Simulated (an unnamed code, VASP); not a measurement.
# SrCl2 in two plane-wave programs

One calculation is typed for both programs; each brings its own data sets. How far apart do they land? The cell is taken from a series of runs on this material, whose earlier steps may have relaxed, scaled, displaced or heated it; both programs get it as it stands.

Program: the unnamed code. Level of theory: plane waves, with VASP 6.6.1 beside it; LDA. Results are calculated unless marked as measured.

## 1. Set-up

It takes space group Fm-3m (No. 225, cubic). Conventional cell: a = 6.799 Å, b = 6.799 Å, c = 6.799 Å, α = 90.00°, β = 90.00°, γ = 90.00°. Nearest to Sr lie 8 Cl at 2.94 Å. Cl has 4 Sr at 2.94 Å nearest. Farther neighbours and most contacts between anions are not listed.

As a file:

```cif
data_structure
_symmetry_space_group_name_H-M 'Fm-3m'
_symmetry_Int_Tables_number 225
_cell_length_a 6.7992
_cell_length_b 6.7992
_cell_length_c 6.7992
_cell_angle_alpha 90.000
_cell_angle_beta 90.000
_cell_angle_gamma 90.000
_cell_volume 314.32
loop_
_atom_site_label
_atom_site_type_symbol
_atom_site_symmetry_multiplicity
_atom_site_Wyckoff_symbol
_atom_site_fract_x
_atom_site_fract_y
_atom_site_fract_z
_atom_site_occupancy
Sr1 Sr 4 a 0.00000 0.00000 0.00000 1
Cl1 Cl 8 c 0.25000 0.75000 0.75000 1
```

## 2. VASP: zone-centre phonons, LDA

Second derivatives magnify differences that forces hide, and they need a tight electronic threshold.

Lines of VASP's logs that name or quote its potential files are left out.

INCAR reads:

```
SYSTEM = SrCl2
PREC = Accurate
ENCUT = 500
EDIFF = 1E-08
NELM = 120
ISMEAR = 0
SIGMA = 0.01
LREAL = .FALSE.
ALGO = Normal
GGA = PW92
NBANDS = 18
LORBIT = 11
LWAVE = .FALSE.
LCHARG = .FALSE.
ISIF = 2
IBRION = 8
LASPH = .TRUE.
GGA_COMPAT = .FALSE.
EFERMI = MIDGAP
KPAR = 2
```

POSCAR reads:

```
SrCl2
1.0
    0.0000000000      3.3995957201      3.3995957201
    3.3995957201      0.0000000000      3.3995957201
    3.3995957201      3.3995957201      0.0000000000
Sr Cl
1 2
Direct
    0.0000000000      0.0000000000      0.0000000000
    0.2500000000      0.2500000000      0.2500000000
    0.7500000000      0.7500000000      0.7500000000
```

KPOINTS reads:

```
Automatic mesh
0
Gamma
6 6 6
0 0 0
```

Potentials, in the order of the species: Sr_sv and Cl (LDA family, release 64).

Run with:

```
$ mpirun -np 2 vasp_std
```

Log:

```text
[banner, memory and clock lines left out]
running    2 mpi-ranks, on    1 nodes
 distrk:  each k-point on    1 cores,    2 groups
 distr:  one band on    1 cores,    1 groups

 POSCAR found type information on POSCAR SrCl
 POSCAR found :  2 types and       3 ions
|                                                                             |
|               ----> ADVICE to this user running VASP <----                  |
|                                                                             |
|     You enforced a specific xc type in the INCAR file but a different       |
|     [... a line on the potential file left out ...]
|     I HOPE YOU KNOW WHAT YOU ARE DOING!                                     |
|                                                                             |

 LDA part: xc-table for (Slater(with rela. corr.)+PW92), standard interpolation
 POSCAR, INCAR and KPOINTS ok, starting setup
 FFT: planning ... GRIDC
 FFT: planning ... GRID_SOFT
 FFT: planning ... GRID
 WAVECAR not read
 entering main loop
       N       E                     dE             d eps       ncg     rms          rms(c)
DAV:   1     0.137300012069E+03    0.13730E+03   -0.11513E+04   576   0.118E+03
DAV:   2    -0.628483537680E+01   -0.14358E+03   -0.13888E+03   754   0.230E+02
DAV:   3    -0.141754719486E+02   -0.78906E+01   -0.78656E+01   806   0.548E+01
DAV:   4    -0.143850897176E+02   -0.20962E+00   -0.20947E+00   920   0.782E+00
DAV:   5    -0.143887349109E+02   -0.36452E-02   -0.36447E-02   824   0.911E-01    0.165E+01
DAV:   6    -0.141095391805E+02    0.27920E+00   -0.55526E-01   662   0.413E+00    0.106E+01
DAV:   7    -0.140795121191E+02    0.30027E-01   -0.32419E-01   760   0.348E+00    0.144E+00
DAV:   8    -0.140732109454E+02    0.63012E-02   -0.56719E-02   674   0.129E+00    0.325E-01
DAV:   9    -0.140735626199E+02   -0.35167E-03   -0.15344E-03   726   0.263E-01    0.120E-01
DAV:  10    -0.140737358207E+02   -0.17320E-03   -0.12977E-04   800   0.671E-02    0.298E-02
DAV:  11    -0.140737673069E+02   -0.31486E-04   -0.23397E-05   728   0.313E-02    0.174E-02
DAV:  12    -0.140737692942E+02   -0.19873E-05   -0.49889E-06   836   0.121E-02    0.418E-03
DAV:  13    -0.140737696312E+02   -0.33703E-06   -0.41915E-07   720   0.404E-03    0.181E-03
DAV:  14    -0.140737696280E+02    0.32667E-08   -0.21867E-08   704   0.937E-04
   1 F= -.14073770E+02 E0= -.14073770E+02  d E =0.000000E+00
 Linear response reoptimize wavefunctions to high precision
DAV:   1    -0.140737696286E+02   -0.61482E-09   -0.16404E-08   806   0.686E-04
DAV:   2    -0.140737696286E+02   -0.53205E-10   -0.34750E-10   494   0.134E-04
 Linear response DOF=           2
 Linear response progress:
  Degree of freedom:   1/  2
       N       E                     dE             d eps       ncg     rms          rms(c)
RMM:   1    -0.290725228497E+00   -0.29073E+00    0.43116E-01  1751   0.358E+00
RMM:   2    -0.291859237338E+00   -0.11340E-02   -0.31714E-02  1886   0.827E-01    0.270E-01
RMM:   3    -0.292734854917E+00   -0.87562E-03   -0.42977E-03  2248   0.307E-01    0.202E-01
RMM:   4    -0.292732807201E+00    0.20477E-05   -0.66979E-04  2247   0.144E-01    0.554E-02
RMM:   5    -0.292933810801E+00   -0.20100E-03   -0.10364E-04  2298   0.487E-02    0.214E-02
RMM:   6    -0.293000751468E+00   -0.66941E-04   -0.14505E-05  2417   0.212E-02    0.691E-03
RMM:   7    -0.292981971011E+00    0.18780E-04   -0.28101E-06  2431   0.773E-03    0.181E-03
RMM:   8    -0.292969778961E+00    0.12192E-04   -0.67551E-07  2434   0.366E-03    0.889E-04
RMM:   9    -0.292961978490E+00    0.78005E-05    0.78100E-07  2609   0.169E-03    0.773E-04
RMM:  10    -0.292962580757E+00   -0.60227E-06    0.16108E-06  2545   0.841E-04    0.173E-04
RMM:  11    -0.292961510757E+00    0.10700E-05   -0.47427E-07  2645   0.463E-04    0.569E-05
RMM:  12    -0.292961195271E+00    0.31549E-06    0.72169E-08  2767   0.298E-04    0.151E-05
RMM:  13    -0.292961475019E+00   -0.27975E-06   -0.72883E-08  2725   0.222E-04    0.160E-05
RMM:  14    -0.292961391719E+00    0.83300E-07   -0.22912E-07  2758   0.189E-04    0.106E-05
[...]
RMM:  24    -0.292961310477E+00   -0.16003E-09   -0.11831E-07  2361   0.157E-04    0.377E-07
RMM:  25    -0.292961311215E+00   -0.73816E-09   -0.12587E-07  2353   0.157E-04    0.309E-07
RMM:  26    -0.292961311480E+00   -0.26506E-09   -0.11367E-07  2359   0.157E-04    0.239E-07
RMM:  27    -0.292961311695E+00   -0.21442E-09   -0.12234E-07  2343   0.157E-04    0.218E-07
RMM:  28    -0.292961311848E+00   -0.15351E-09   -0.10981E-07  2345   0.157E-04    0.161E-07
RMM:  29    -0.292961311941E+00   -0.93379E-10   -0.12043E-07  2346   0.157E-04    0.168E-07
RMM:  30    -0.292961311892E+00    0.49411E-10   -0.10918E-07  2357   0.157E-04    0.128E-07
RMM:  31    -0.292961311952E+00   -0.60202E-10   -0.11909E-07  2355   0.157E-04    0.152E-07
 first order change of Fermi-energy   0.14273E-04
 force on displaced ion       1 direction 1 :  -3.563   0.000   0.000
 Linear response progress:
  Degree of freedom:   2/  2
       N       E                     dE             d eps       ncg     rms          rms(c)
RMM:   1    -0.199764835654E+00   -0.19976E+00   -0.20369E-02  3695   0.238E+00
RMM:   2    -0.196616353383E+00    0.31485E-02   -0.50149E-03  2855   0.396E-01    0.200E-01
RMM:   3    -0.197142328622E+00   -0.52598E-03   -0.28040E-04  3109   0.866E-02    0.119E-01
RMM:   4    -0.197772733417E+00   -0.63040E-03   -0.18560E-04  3101   0.572E-02    0.161E-02
RMM:   5    -0.197620495300E+00    0.15224E-03   -0.29975E-05  3443   0.209E-02    0.868E-03
RMM:   6    -0.197625037340E+00   -0.45420E-05   -0.54489E-06  3859   0.777E-03    0.302E-03
RMM:   7    -0.197648129668E+00   -0.23092E-04    0.19387E-06  3779   0.338E-03    0.144E-03
RMM:   8    -0.197643708650E+00    0.44210E-05    0.47989E-06  4037   0.137E-03    0.197E-04
RMM:   9    -0.197645082809E+00   -0.13742E-05   -0.52732E-06  4102   0.617E-04    0.897E-05
RMM:  10    -0.197644746711E+00    0.33610E-06    0.39159E-06  4241   0.336E-04    0.374E-05
RMM:  11    -0.197644675568E+00    0.71143E-07   -0.19215E-06  4240   0.219E-04    0.391E-05
RMM:  12    -0.197644655626E+00    0.19943E-07    0.30674E-07  4293   0.175E-04    0.133E-05
RMM:  13    -0.197644637071E+00    0.18554E-07   -0.29291E-07  4366   0.156E-04    0.968E-06
RMM:  14    -0.197644641343E+00   -0.42720E-08   -0.12209E-08  4358   0.149E-04    0.892E-07
 first order change of Fermi-energy  -0.18262E-04
 force on displaced ion       2 direction 1 :  -3.306  -0.000  -0.000
 Linear response finished
```

From OUTCAR (step 2):

```text
ion  position               nearest neighbor table
   1  0.000  0.000  0.000-   3 2.94   3 2.94   3 2.94   2 2.94   2 2.94   2 2.94   3 2.94   2 2.94

  LATTYP: Found a face centered cubic cell.
 ALAT       =     6.7991914402

 Subroutine GETGRP returns: Found 48 space group operations
 (whereof 48 operations were pure point group operations)

The static configuration has the point symmetry O_h .

 Found     16 irreducible k-points:

   k-points           NKPTS =     16   k-points in BZ     NKDIM =     16   number of bands    NBANDS=     18

   dimension x,y,z NGX =    36 NGY =   36 NGZ =   36
   dimension x,y,z NGXF=    72 NGYF=   72 NGZF=   72

   ENCUT  =  500.0 eV  36.75 Ry    6.06 a.u.   8.77  8.77  8.77*2*pi/ulx,y,z

   NELECT =      24.0000    total number of electrons

 k-points in reciprocal lattice and weights: Automatic mesh
   0.00000000  0.00000000  0.00000000       0.005
   0.16666667  0.00000000  0.00000000       0.037
   0.33333333  0.00000000  0.00000000       0.037
   0.50000000  0.00000000  0.00000000       0.019
   0.16666667  0.16666667  0.00000000       0.028
   0.33333333  0.16666667  0.00000000       0.111
   0.50000000  0.16666667  0.00000000       0.111
  -0.33333333  0.16666667  0.00000000       0.111
  -0.16666667  0.16666667  0.00000000       0.056
[...]
-0.33333333  0.33333333  0.16666667       0.111
  -0.33333333  0.50000000  0.16666667       0.056

 average (electrostatic) potential at core
       1 -37.8011       2 -96.7677       3 -96.7677

  Total        0.0806526      0.0806526      0.0806526      0.0000000      0.0000000     -0.0000000
  in kB        1.6444364      1.6444364      1.6444364      0.0000000      0.0000000     -0.0000000
  external PRESSURE =       1.6444364 kB  Pullay stress =       0.0000000 kB

  energy-cutoff  :      500.00
  volume of cell :       78.58
      direct lattice vectors                 reciprocal lattice vectors
     0.000000000  3.399595720  3.399595720    -0.147076312  0.147076312  0.147076312
     3.399595720  0.000000000  3.399595720     0.147076312 -0.147076312  0.147076312
     3.399595720  3.399595720  0.000000000     0.147076312  0.147076312 -0.147076312

 POSITION                                       TOTAL-FORCE (eV/Angst)
 -----------------------------------------------------------------------------------
      0.00000      0.00000      0.00000        -0.000000      0.000000     -0.000000
      1.69980      1.69980      1.69980         0.000000      0.000000      0.000000
      5.09939      5.09939      5.09939        -0.000000     -0.000000     -0.000000
 -----------------------------------------------------------------------------------
    total drift:                                0.000000      0.000000      0.000000

 Eigenvectors and eigenvalues of the dynamical matrix
 ----------------------------------------------------

   1 f  =    5.772304 THz    36.268453 2PiTHz  192.543321 cm-1    23.872319 meV
             X         Y         Z           dx          dy          dz
      0.000000  0.000000  0.000000     0.000000   -0.000000   -0.000000
      1.699798  1.699798  1.699798    -0.029617   -0.222260    0.670614
      5.099394  5.099394  5.099394     0.029617    0.222260   -0.670614

   2 f  =    5.772304 THz    36.268453 2PiTHz  192.543321 cm-1    23.872319 meV
             X         Y         Z           dx          dy          dz
      0.000000  0.000000  0.000000     0.000000    0.000000   -0.000000
      1.699798  1.699798  1.699798    -0.405678   -0.544164   -0.198268
      5.099394  5.099394  5.099394     0.405678    0.544164    0.198268

   3 f  =    5.772304 THz    36.268453 2PiTHz  192.543321 cm-1    23.872319 meV
             X         Y         Z           dx          dy          dz
      0.000000  0.000000  0.000000     0.000000    0.000000   -0.000000
      1.699798  1.699798  1.699798    -0.578401    0.393046    0.104722
      5.099394  5.099394  5.099394     0.578401   -0.393046   -0.104722

   4 f  =    4.711250 THz    29.601656 2PiTHz  157.150383 cm-1    19.484155 meV
             X         Y         Z           dx          dy          dz
      0.000000  0.000000  0.000000    -0.083866    0.661577    0.054685
      1.699798  1.699798  1.699798     0.065865   -0.519580   -0.042948
      5.099394  5.099394  5.099394     0.065865   -0.519580   -0.042948

   5 f  =    4.711250 THz    29.601656 2PiTHz  157.150383 cm-1    19.484155 meV
             X         Y         Z           dx          dy          dz
      0.000000  0.000000  0.000000    -0.118112    0.039369   -0.657425
      1.699798  1.699798  1.699798     0.092761   -0.030919    0.516319
      5.099394  5.099394  5.099394     0.092761   -0.030919    0.516319

   6 f  =    4.711250 THz    29.601656 2PiTHz  157.150383 cm-1    19.484155 meV
             X         Y         Z           dx          dy          dz
      0.000000  0.000000  0.000000    -0.653241   -0.092054    0.111848
      1.699798  1.699798  1.699798     0.513033    0.072296   -0.087841
      5.099394  5.099394  5.099394     0.513033    0.072296   -0.087841

   7 f/i=    0.002014 THz     0.012652 2PiTHz    0.067165 cm-1     0.008327 meV
             X         Y         Z           dx          dy          dz
      0.000000  0.000000  0.000000     0.064469   -0.584343   -0.454619
      1.699798  1.699798  1.699798     0.041044   -0.372020   -0.289431
      5.099394  5.099394  5.099394     0.041044   -0.372020   -0.289431

   8 f/i=    0.002014 THz     0.012652 2PiTHz    0.067165 cm-1     0.008327 meV
             X         Y         Z           dx          dy          dz
      0.000000  0.000000  0.000000    -0.032492   -0.458133    0.584252
      1.699798  1.699798  1.699798    -0.020686   -0.291668    0.371962
      5.099394  5.099394  5.099394    -0.020686   -0.291668    0.371962

   9 f/i=    0.002014 THz     0.012652 2PiTHz    0.067165 cm-1     0.008327 meV
             X         Y         Z           dx          dy          dz
      0.000000  0.000000  0.000000     0.739648    0.030807    0.065291
      1.699798  1.699798  1.699798     0.470894    0.019613    0.041567
      5.099394  5.099394  5.099394     0.470894    0.019613    0.041567

 ELASTIC MODULI CONTR FROM IONIC RELAXATION (kBar)
 Direction    XX          YY          ZZ          XY          YZ          ZX
 --------------------------------------------------------------------------------
 XX           0.0000      0.0000      0.0000      0.0000      0.0000      0.0000
 YY           0.0000      0.0000      0.0000      0.0000      0.0000      0.0000
 ZZ           0.0000      0.0000      0.0000      0.0000      0.0000      0.0000
 XY           0.0000      0.0000      0.0000    -98.3356      0.0000      0.0000
 YZ           0.0000      0.0000      0.0000      0.0000    -98.3356      0.0000
 ZX           0.0000      0.0000      0.0000      0.0000      0.0000    -98.3356
 --------------------------------------------------------------------------------
```

(Part 1 of 2 ends here.)

[Lines on the potential files, build, host, timing and source positions are cut from VASP's logs without a mark.]

[Logs are printed without paths, hosts, clocks, repeated set-up lines and the standing remarks that a program may print on its own settings, such as how far it seeks lower states.]

[Hosts, paths, dates, database ids (printed as entryN), source tags and the programs' standing remarks are cut or masked in the printed files.]

[VASP runs that did not converge can be left out without a line of their own.]
